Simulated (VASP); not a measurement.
Write the native input for VASP 6.6.1 that does the following.

```yaml
Task: single point
Functional: PBEsol
Potentials_or_basis: VASP PAW PBE potentials, release 64 (Ca_sv, Mg)
Cutoff: 520 eV
k_mesh: 10 × 10 × 10
Occupations: gaussian, width 0.1 eV
Spin: no spin polarisation
Dipole_correction: no
Further_INCAR_settings: ALGO = Normal; EDIFF = 1e-07; NBANDS = 13
```

The structure of CaMg lies in POSCAR:

```
CaMg
1.0
    3.9237804507      0.0000000000      0.0000000000
    0.0000000000      3.9237804507      0.0000000000
    0.0000000000      0.0000000000      3.9237804507
Ca Mg
1 1
Direct
    0.0000000000      0.0000000000      0.0000000000
    0.5000000000      0.5000000000      0.5000000000
```

One way to write it, as run:

INCAR

```
SYSTEM = CaMg
PREC = Accurate
ENCUT = 520
EDIFF = 1E-7
ISMEAR = 0
SIGMA = 0.1
LREAL = .FALSE.
LASPH = .TRUE.
NELM = 60
ALGO = Normal
ISIF = 2
LWAVE = .FALSE.
LCHARG = .FALSE.
GGA = PS
NBANDS = 13
```

KPOINTS

```
regular mesh
0
G
  10 10 10
  0 0 0
```

Potentials or basis: VASP PAW PBE potentials, release 64 (Ca_sv, Mg).

The run is started by

```sh
$ cat potpaw_PBE.64/Ca_sv/POTCAR potpaw_PBE.64/Mg/POTCAR > POTCAR
$ mpirun -np 1 vasp_std > vasp.out
```

It gave:

```
Pressure               : 0.0 GPa
Band gap on the k mesh : zero (bands 6 and 7 overlap by 1.33 eV)
```

Caveat: the PAW data sets were made with another functional, which shifts forces and pressure a little.

It took 18 s on 1 thread of AMD EPYC 9R45 (Zen 5) (shared host), peak memory 0.17 GiB.
